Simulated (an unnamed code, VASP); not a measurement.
# Cross-check of Bi2TeSe2 between VASP and the unnamed code, part 2 of 2

Wanted: the spread between two codes on one cell, functional and k mesh. Of the first pair: The structure shown is the start of the unnamed-code relaxation below; VASP solves that cell, so the two are compared at the walk's first step.

VASP 6.6.1 and the unnamed code.

So far: The starting structure; the unnamed code: relaxation, PBEsol with D3(BJ).

## Step 3: VASP: single point, PBEsol with D3(BJ), start cell, pair 1

Level of this step: VASP Kohn-Sham DFT of a periodic cell, PBEsol with D3(BJ), VASP PAW PBE potentials, recommended; plane waves and PAW (Se, Bi_d, Te) (VASP).

The same cell, functional, mesh and smearing now go to VASP, with its own data sets.

Lines of VASP's logs that name or quote its potential files are left out.

Input file INCAR:

```
PREC = Accurate
ENCUT = 520
EDIFF = 1E-7
ISMEAR = -1
SIGMA = 0.02
LREAL = False
LASPH = True
NELM = 80
ALGO = Normal
ISIF = 2
LWAVE = False
LCHARG = True
GGA = PS
IVDW = 12
LELF = True
LVHAR = True
NBANDS = 32
```

Input file POSCAR:

```
Bi2TeSe2
1.0
    4.1830000000      0.0000000000      0.0000000000
   -2.0915000000      3.6225842640      0.0000000000
    0.0000000000      0.0000000000     22.0938882666
Se Bi Te
2 2 1
Direct
    0.3333333330      0.6666666670      0.6605396070
    0.0000000000      0.0000000000      0.3394603930
    0.0000000000      0.0000000000      0.5853602980
    0.3333333330      0.6666666670      0.4146397020
    0.6666666670      0.3333333330      0.5000000000
```

Input file KPOINTS:

```
regular mesh
0
Gamma
  6 6 1
```

The projector-augmented-wave data sets are Se, Bi_d and Te (PBE family, release 64).

The run is started by

```
$ mpirun -np 1 vasp_std > vasp.out
```

Numbers of over 12 decimals in the logs are rounded to 6 here.

Output:

```text
[banner, memory and clock lines left out]
POSCAR found type information on POSCAR SeBiTe
 POSCAR found :  3 types and       5 ions
|                                                                             |
|                                                                             |
|     You enforced a specific xc type in the INCAR file but a different       |
|     [... a line on the potential file left out ...]
|     I HOPE YOU KNOW WHAT YOU ARE DOING!                                     |
|                                                                             |

 LDA part: xc-table for (Slater+PW92), standard interpolation
 POSCAR, INCAR and KPOINTS ok, starting setup
 FFT: planning ... GRIDC
 FFT: planning ... GRID_SOFT
 FFT: planning ... GRID
 WAVECAR not read
 entering main loop
N       E                     dE             d eps       ncg     rms          rms(c)
DAV:   1     0.419641416264E+03    0.41964E+03   -0.21147E+04   512   0.126E+03
DAV:   2     0.220551906261E+02   -0.39759E+03   -0.38429E+03   544   0.305E+02
DAV:   3    -0.198172084942E+02   -0.41872E+02   -0.41050E+02   568   0.120E+02
DAV:   4    -0.215472666032E+02   -0.17301E+01   -0.17238E+01   576   0.272E+01
DAV:   5    -0.216014526315E+02   -0.54186E-01   -0.54175E-01   616   0.464E+00    0.601E+00
DAV:   6    -0.208538624260E+02    0.74759E+00   -0.77336E-01   608   0.805E+00    0.412E+00
DAV:   7    -0.208467521870E+02    0.71102E-02   -0.42517E-01   488   0.295E+00    0.259E+00
DAV:   8    -0.208476797467E+02   -0.92756E-03   -0.90496E-02   536   0.131E+00    0.458E-01
DAV:   9    -0.208454235485E+02    0.22562E-02   -0.31825E-03   560   0.501E-01    0.284E-01
DAV:  10    -0.208456311924E+02   -0.20764E-03   -0.36055E-03   536   0.338E-01    0.761E-02
DAV:  11    -0.208456069398E+02    0.24253E-04   -0.43056E-04   584   0.153E-01    0.673E-02
DAV:  12    -0.208456922913E+02   -0.85352E-04   -0.50415E-05   608   0.385E-02    0.209E-02
DAV:  13    -0.208457317732E+02   -0.39482E-04   -0.58095E-06   560   0.125E-02    0.815E-03
DAV:  14    -0.208458345598E+02   -0.10279E-03   -0.44561E-06   512   0.856E-03    0.108E-02
DAV:  15    -0.208458472729E+02   -0.12713E-04   -0.40907E-07   488   0.335E-03    0.546E-03
DAV:  16    -0.208459603828E+02   -0.11311E-03   -0.36177E-06   432   0.553E-03    0.617E-03
DAV:  17    -0.208459637760E+02   -0.33932E-05   -0.33100E-07   496   0.238E-03    0.447E-03
DAV:  18    -0.208459666711E+02   -0.28951E-05   -0.10124E-07   368   0.283E-03    0.182E-03
DAV:  19    -0.208459679146E+02   -0.12435E-05   -0.53629E-08   360   0.108E-03    0.756E-04
DAV:  20    -0.208459681133E+02   -0.19870E-06   -0.10596E-08   368   0.900E-04    0.271E-04
DAV:  21    -0.208459682586E+02   -0.14536E-06   -0.45827E-09   352   0.353E-04    0.821E-05
DAV:  22    -0.208459683668E+02   -0.10816E-06   -0.33826E-09   344   0.244E-04    0.844E-05
DAV:  23    -0.208459683916E+02   -0.24802E-07   -0.84859E-10   360   0.202E-04
   1 F= -.22418841E+02 E0= -.22418841E+02  d E =-.233442E-11
```

OUTCAR, selected parts (step 3):

```text
 ion  position               nearest neighbor table
   1  0.333  0.667  0.661-   3 2.93   3 2.93   3 2.93
   2  0.000  0.000  0.339-   4 2.93   4 2.93   4 2.93
   3  0.000  0.000  0.585-   1 2.93   1 2.93   1 2.93   5 3.06   5 3.06   5 3.06
   4  0.333  0.667  0.415-   2 2.93   2 2.93   2 2.93   5 3.06   5 3.06   5 3.06
   5  0.667  0.333  0.500-   4 3.06   3 3.06   4 3.06   3 3.06   3 3.06   4 3.06

----------------------------------------------------------------------------------------

  volume of cell :     334.7947

  direct lattice vectors                    reciprocal lattice vectors
     4.183000000  0.000000000  0.000000000     0.239062874  0.138023014  0.000000000
    -2.091500000  3.622584264  0.000000000     0.000000000  0.276046029  0.000000000
     0.000000000  0.000000000 22.093888267     0.000000000  0.000000000  0.045261386

 Following reciprocal coordinates:
            Coordinates               Weight
  0.000000  0.000000  0.000000      1.000000
  0.166667 -0.000000  0.000000      6.000000
  0.333333 -0.000000  0.000000      6.000000
  0.500000 -0.000000  0.000000      3.000000
  0.166667  0.166667  0.000000      6.000000
  0.333333  0.166667  0.000000     12.000000
  0.333333  0.333333  0.000000      2.000000
[...]
15      -8.6681      2.00000
     16      -2.9831      2.00000
     17      -2.6300      2.00000
     18      -2.6300      2.00000
     19      -2.0975      2.00000
     20      -2.0975      2.00000
     21      -1.9314      2.00000
     22      -1.7373      2.00000
     23      -1.7373      2.00000
     24      -1.5614      2.00000
     25      -0.2136      0.00000
     26       0.4122      0.00000
     27       0.4122      0.00000
     28       1.2594      0.00000
     29       1.8143      0.00000
     30       1.8143      0.00000
     31       4.3633      0.00000
     32       4.5204      0.00000

 k-point     2 :       0.1667   -0.0000    0.0000
  band No.  band energies     occupation
      1     -23.7626      2.00000
      2     -23.7573      2.00000
      3     -23.7537      2.00000
      4     -23.7494      2.00000
      5     -23.7446      2.00000
      6     -23.7421      2.00000
      7     -23.7393      2.00000
      8     -23.7385      2.00000
      9     -23.7367      2.00000
     10     -23.7339      2.00000
     11     -14.6151      2.00000
     12     -13.9449      2.00000
     13     -12.7258      2.00000
     14     -10.8474      2.00000
     15      -9.1132      2.00000
     16      -4.2176      2.00000
     17      -3.4565      2.00000
     18      -3.2714      2.00000
     19      -3.0003      2.00000
     20      -2.4879      2.00000
     21      -2.3915      2.00000
     22      -1.6814      2.00000
     23      -1.6646      2.00000
     24      -1.2440      2.00000
     25       0.3525      0.00000
     26       0.7811      0.00000
     27       1.0542      0.00000
     28       1.6683      0.00000
     29       2.2132      0.00000
     30       2.7158      0.00000
     31       3.8425      0.00000
     32       4.7007      0.00000

 k-point     3 :       0.3333   -0.0000    0.0000
  band No.  band energies     occupation
      1     -23.7732      2.00000
      2     -23.7658      2.00000
      3     -23.7506      2.00000
      4     -23.7487      2.00000
      5     -23.7440      2.00000
      6     -23.7428      2.00000
      7     -23.7340      2.00000
      8     -23.7307      2.00000
      9     -23.7296      2.00000
     10     -23.7284      2.00000
     11     -13.8524      2.00000
     12     -13.3780      2.00000
     13     -12.4707      2.00000
     14     -11.1742      2.00000
     15     -10.1440      2.00000
     16      -5.7695      2.00000
     17      -4.3209      2.00000
     18      -4.0178      2.00000
     19      -3.8812      2.00000
     20      -2.9134      2.00000
     21      -2.8230      2.00000
     22      -2.2098      2.00000
     23      -1.8234      2.00000
     24      -1.5243      2.00000
     25       0.5199      0.00000
     26       1.0450      0.00000
     27       1.3588      0.00000
     28       2.5213      0.00000
     29       2.8316      0.00000
     30       2.9867      0.00000
     31       3.9402      0.00000
     32       5.2629      0.00000

 k-point     4 :       0.5000   -0.0000    0.0000
  band No.  band energies     occupation
      1     -23.7789      2.00000
      2     -23.7704      2.00000
      3     -23.7511      2.00000
      4     -23.7507      2.00000
      5     -23.7449      2.00000
      6     -23.7428      2.00000
      7     -23.7297      2.00000
      8     -23.7253      2.00000
      9     -23.7251      2.00000
     10     -23.7236      2.00000
     11     -13.0061      2.00000
     12     -12.9428      2.00000
     13     -12.6035      2.00000
     14     -11.6868      2.00000
     15     -10.6831      2.00000
     16      -6.3314      2.00000
     17      -4.5673      2.00000
     18      -4.3415      2.00000
     19      -4.2983      2.00000
     20      -3.1321      2.00000
     21      -2.9999      2.00000
     22      -2.2036      2.00000
     23      -1.9177      2.00000
     24      -1.8173      2.00000
     25       0.4955      0.00000
     26       1.0544      0.00000
     27       1.2442      0.00000
     28       2.4681      0.00000
     29       2.6964      0.00000
     30       3.2820      0.00000
     31       4.2613      0.00000
     32       5.2304      0.00000

------------------------ aborting loop because EDIFF is reached ----------------------------------------

 Edisp (eV)   -1.57287

 E8    (eV) :    -1.1035

  FORCE on cell =-STRESS in cart. coord.  units (eV):
  Direction    XX          YY          ZZ          XY          YZ          ZX
  --------------------------------------------------------------------------------------
  augment   227.96032   227.96032   228.36358     0.00001    -0.00000     0.00000
  -------------------------------------------------------------------------------------
  Total      -0.39320    -0.39320     0.98267     0.00000    -0.00000     0.00000
  in kB      -1.88166    -1.88166     4.70260     0.00000    -0.00000     0.00000
  external pressure =        0.31 kB  Pullay stress =        0.00 kB

 VOLUME and BASIS-vectors are now :
 -----------------------------------------------------------------------------
  energy-cutoff  :      520.00
  volume of cell :      334.79
      direct lattice vectors                 reciprocal lattice vectors
     4.183000000  0.000000000  0.000000000     0.239062874  0.138023014  0.000000000
    -2.091500000  3.622584264  0.000000000     0.000000000  0.276046029  0.000000000
     0.000000000  0.000000000 22.093888267     0.000000000  0.000000000  0.045261386

 POSITION                                       TOTAL-FORCE (eV/Angst)
 -----------------------------------------------------------------------------------
     -0.00000      2.41506     14.59389         0.000000     -0.000000     -0.809578
      0.00000      0.00000      7.50000        -0.000000      0.000000      0.809578
      0.00000      0.00000     12.93289         0.000000     -0.000000      1.798245
     -0.00000      2.41506      9.16100        -0.000000     -0.000000     -1.798245
      2.09150      1.20753     11.04694         0.000000     -0.000000      0.000000
 -----------------------------------------------------------------------------------
    total drift:                                0.000003     -0.000002      0.000083

  FREE ENERGIE OF THE ION-ELECTRON SYSTEM (eV)
  ---------------------------------------------------
  free  energy   TOTEN  =       -22.4188405421 eV

  energy  without entropy=      -22.4188405421  energy(sigma->0) =      -22.41884054

[... 3 further parts left out ...]
```

## Step 4: Side by side

Known differences besides the potentials themselves: the data sets hold 78 valence electrons in the unnamed code (on its default PAW (the set named soft_2) files) and 48 in VASP; the cutoff is 420 eV in the unnamed code and 520 eV in VASP; the unnamed code makes its cores anew for this functional, VASP keeps those of its PBE data sets. Total energies have different zeros and are not compared.

Forces (eV/Å; atoms numbered as in POSCAR):

```csv
atom,"unnamed code x, y, z","VASP x, y, z"
Se1,"0.000, 0.000, -0.822","0.000, 0.000, -0.810"
Se2,"0.000, 0.000, 0.822","0.000, 0.000, 0.810"
Bi3,"0.000, 0.000, 1.801","0.000, 0.000, 1.798"
Bi4,"0.000, 0.000, -1.801","0.000, 0.000, -1.798"
Te5,"0.000, 0.000, 0.000","0.000, 0.000, 0.000"
```

The forces differ by 4.6 meV/Å r.m.s., which is 0.6 % of the r.m.s. force of 0.720 eV/Å (both taken over all components). Where the cell holds vacuum, a pressure given here is an average over it and none of the material.

## Step 5: unnamed code: relaxation, PBEsol with D3(BJ)

This run makes the geometry at which the two programs are then compared.

The structure compared here is the end of the unnamed-code relaxation.

This is the run of step 2 again, met here at its other cell.

## Step 6: VASP: single point, PBEsol with D3(BJ), cell relaxed in part, pair 2

The same cell, functional, mesh and smearing now go to VASP, with its own data sets.

Input file INCAR:

```
SYSTEM = Bi2TeSe2
ALGO = Normal
EDIFF = 1E-6
ENCUT = 520
GGA = PS
ISIF = 2
ISMEAR = -1
IVDW = 12
LASPH = .TRUE.
LCHARG = .FALSE.
LREAL = .FALSE.
LWAVE = .FALSE.
NBANDS = 32
NELM = 100
PREC = Accurate
SIGMA = 0.02
```

Input file POSCAR:

```
Bi2TeSe2
1.0
    4.1316475663      0.0000000000      0.0000000000
   -2.0658237831      3.5781117519      0.0000000000
    0.0000000000      0.0000000000     22.0938882666
Se Bi Te
2 2 1
Direct
    0.3333333333      0.6666666667      0.6648183468
    0.0000000000      0.0000000000      0.3351816532
    0.0000000000      0.0000000000      0.5951195133
    0.3333333333      0.6666666667      0.4048804867
    0.6666666667      0.3333333333      0.5000000000
```

Input file KPOINTS:

```
k-points
0
G
  6 6 1
  0 0 0
```

The run is started by

```
$ mpirun -np 1 vasp_std > vasp.out
```

Output:

```text
[banner, memory and clock lines left out]
POSCAR found type information on POSCAR SeBiTe
[...]
[... a notice as in an earlier step ...]

 LDA part: xc-table for (Slater+PW92), standard interpolation
 POSCAR, INCAR and KPOINTS ok, starting setup
[...]
entering main loop
N       E                     dE             d eps       ncg     rms          rms(c)
DAV:   1     0.420576118811E+03    0.42058E+03   -0.21416E+04   504   0.128E+03
DAV:   2     0.193997954973E+02   -0.40118E+03   -0.39206E+03   576   0.306E+02
DAV:   3    -0.202157977065E+02   -0.39616E+02   -0.39045E+02   560   0.117E+02
DAV:   4    -0.217375316017E+02   -0.15217E+01   -0.15174E+01   528   0.267E+01
[...]
DAV:  18    -0.211722809528E+02   -0.10229E-05   -0.29843E-08   352   0.102E-03    0.305E-04
DAV:  19    -0.211722824202E+02   -0.14674E-05   -0.26189E-08   344   0.775E-04    0.228E-04
DAV:  20    -0.211722829722E+02   -0.55200E-06   -0.14488E-08   360   0.499E-04
   1 F= -.22736683E+02 E0= -.22736683E+02  d E =-.373234E-10
```

OUTCAR, selected parts (step 6):

```text
 Edisp (eV)   -1.56440

 POSITION                                       TOTAL-FORCE (eV/Angst)
 -----------------------------------------------------------------------------------
     -0.00000      2.38541     14.68842        -0.000000      0.000000      0.016109
      0.00000      0.00000      7.40547         0.000000     -0.000000     -0.016109
      0.00000      0.00000     13.14850         0.000000     -0.000000     -0.009549
     -0.00000      2.38541      8.94538         0.000000      0.000000      0.009549
      2.06582      1.19270     11.04694         0.000000     -0.000000      0.000000
 -----------------------------------------------------------------------------------
    total drift:                                0.000000     -0.000000      0.000060

  FREE ENERGIE OF THE ION-ELECTRON SYSTEM (eV)
  ---------------------------------------------------
  free  energy   TOTEN  =       -22.7366828903 eV

  energy  without entropy=      -22.7366828902  energy(sigma->0) =      -22.73668289
```

## Step 7: Side by side

What differs besides the data sets and the points named for the pairs above, as far as they apply: the data sets hold 78 valence electrons in the unnamed code (on its default PAW (the set named soft_2) files) and 48 in VASP; the unnamed code's pressure holds a Pulay correction, VASP's none. Total energies have different zeros and are not compared.

Compared:

```csv
quantity,unnamed code,VASP,difference
pressure (GPa),-0.01,0.01,-0.02
gap on the k mesh (eV),1.235,1.235,0.000
```

The largest component of a force difference here is 17 meV/Å. A gap on the mesh is an upper bound, since the band edges may lie between its points; neither run holds spin-orbit coupling, which can move the band edges of a compound of Bi. Where the cell holds vacuum, a pressure given here is an average over it and none of the material.

## Step 8: Results

```
r.m.s. force difference (single point, PBEsol with D3(BJ), start cell, pair 1)                   : 0.63 % of the r.m.s. force
difference in gap on the k mesh (single point, PBEsol with D3(BJ), cell relaxed in part, pair 2) : 2.6e-4 eV
r.m.s. force difference (single point, PBEsol with D3(BJ), cell relaxed in part, pair 2)         : 7.5 meV/Å
```

In words: The r.m.s. force difference is 7.5 meV/Å (single point, PBEsol with D3(BJ), cell relaxed in part, pair 2), within the 12 meV/Å picked in this series as the mark of a large difference. The data sets hold unlike numbers of valence electrons (78 in the unnamed code and 48 in VASP), so part of the differences may come from the potentials. Such differences can come from data sets, numerical settings and the points named under the comparisons, not from the functional's error against experiment.

[Lines on the potential files, build, host, timing and source positions are cut from VASP's logs without a mark.]

[Logs are printed without paths, hosts, clocks, repeated set-up lines and the standing remarks that a program may print on its own settings, such as how far it seeks lower states.]

[Hosts, paths, dates, database ids (printed as entryN), source tags and the programs' standing remarks are cut or masked in the printed files.]

[VASP runs that did not converge can be left out without a line of their own.]
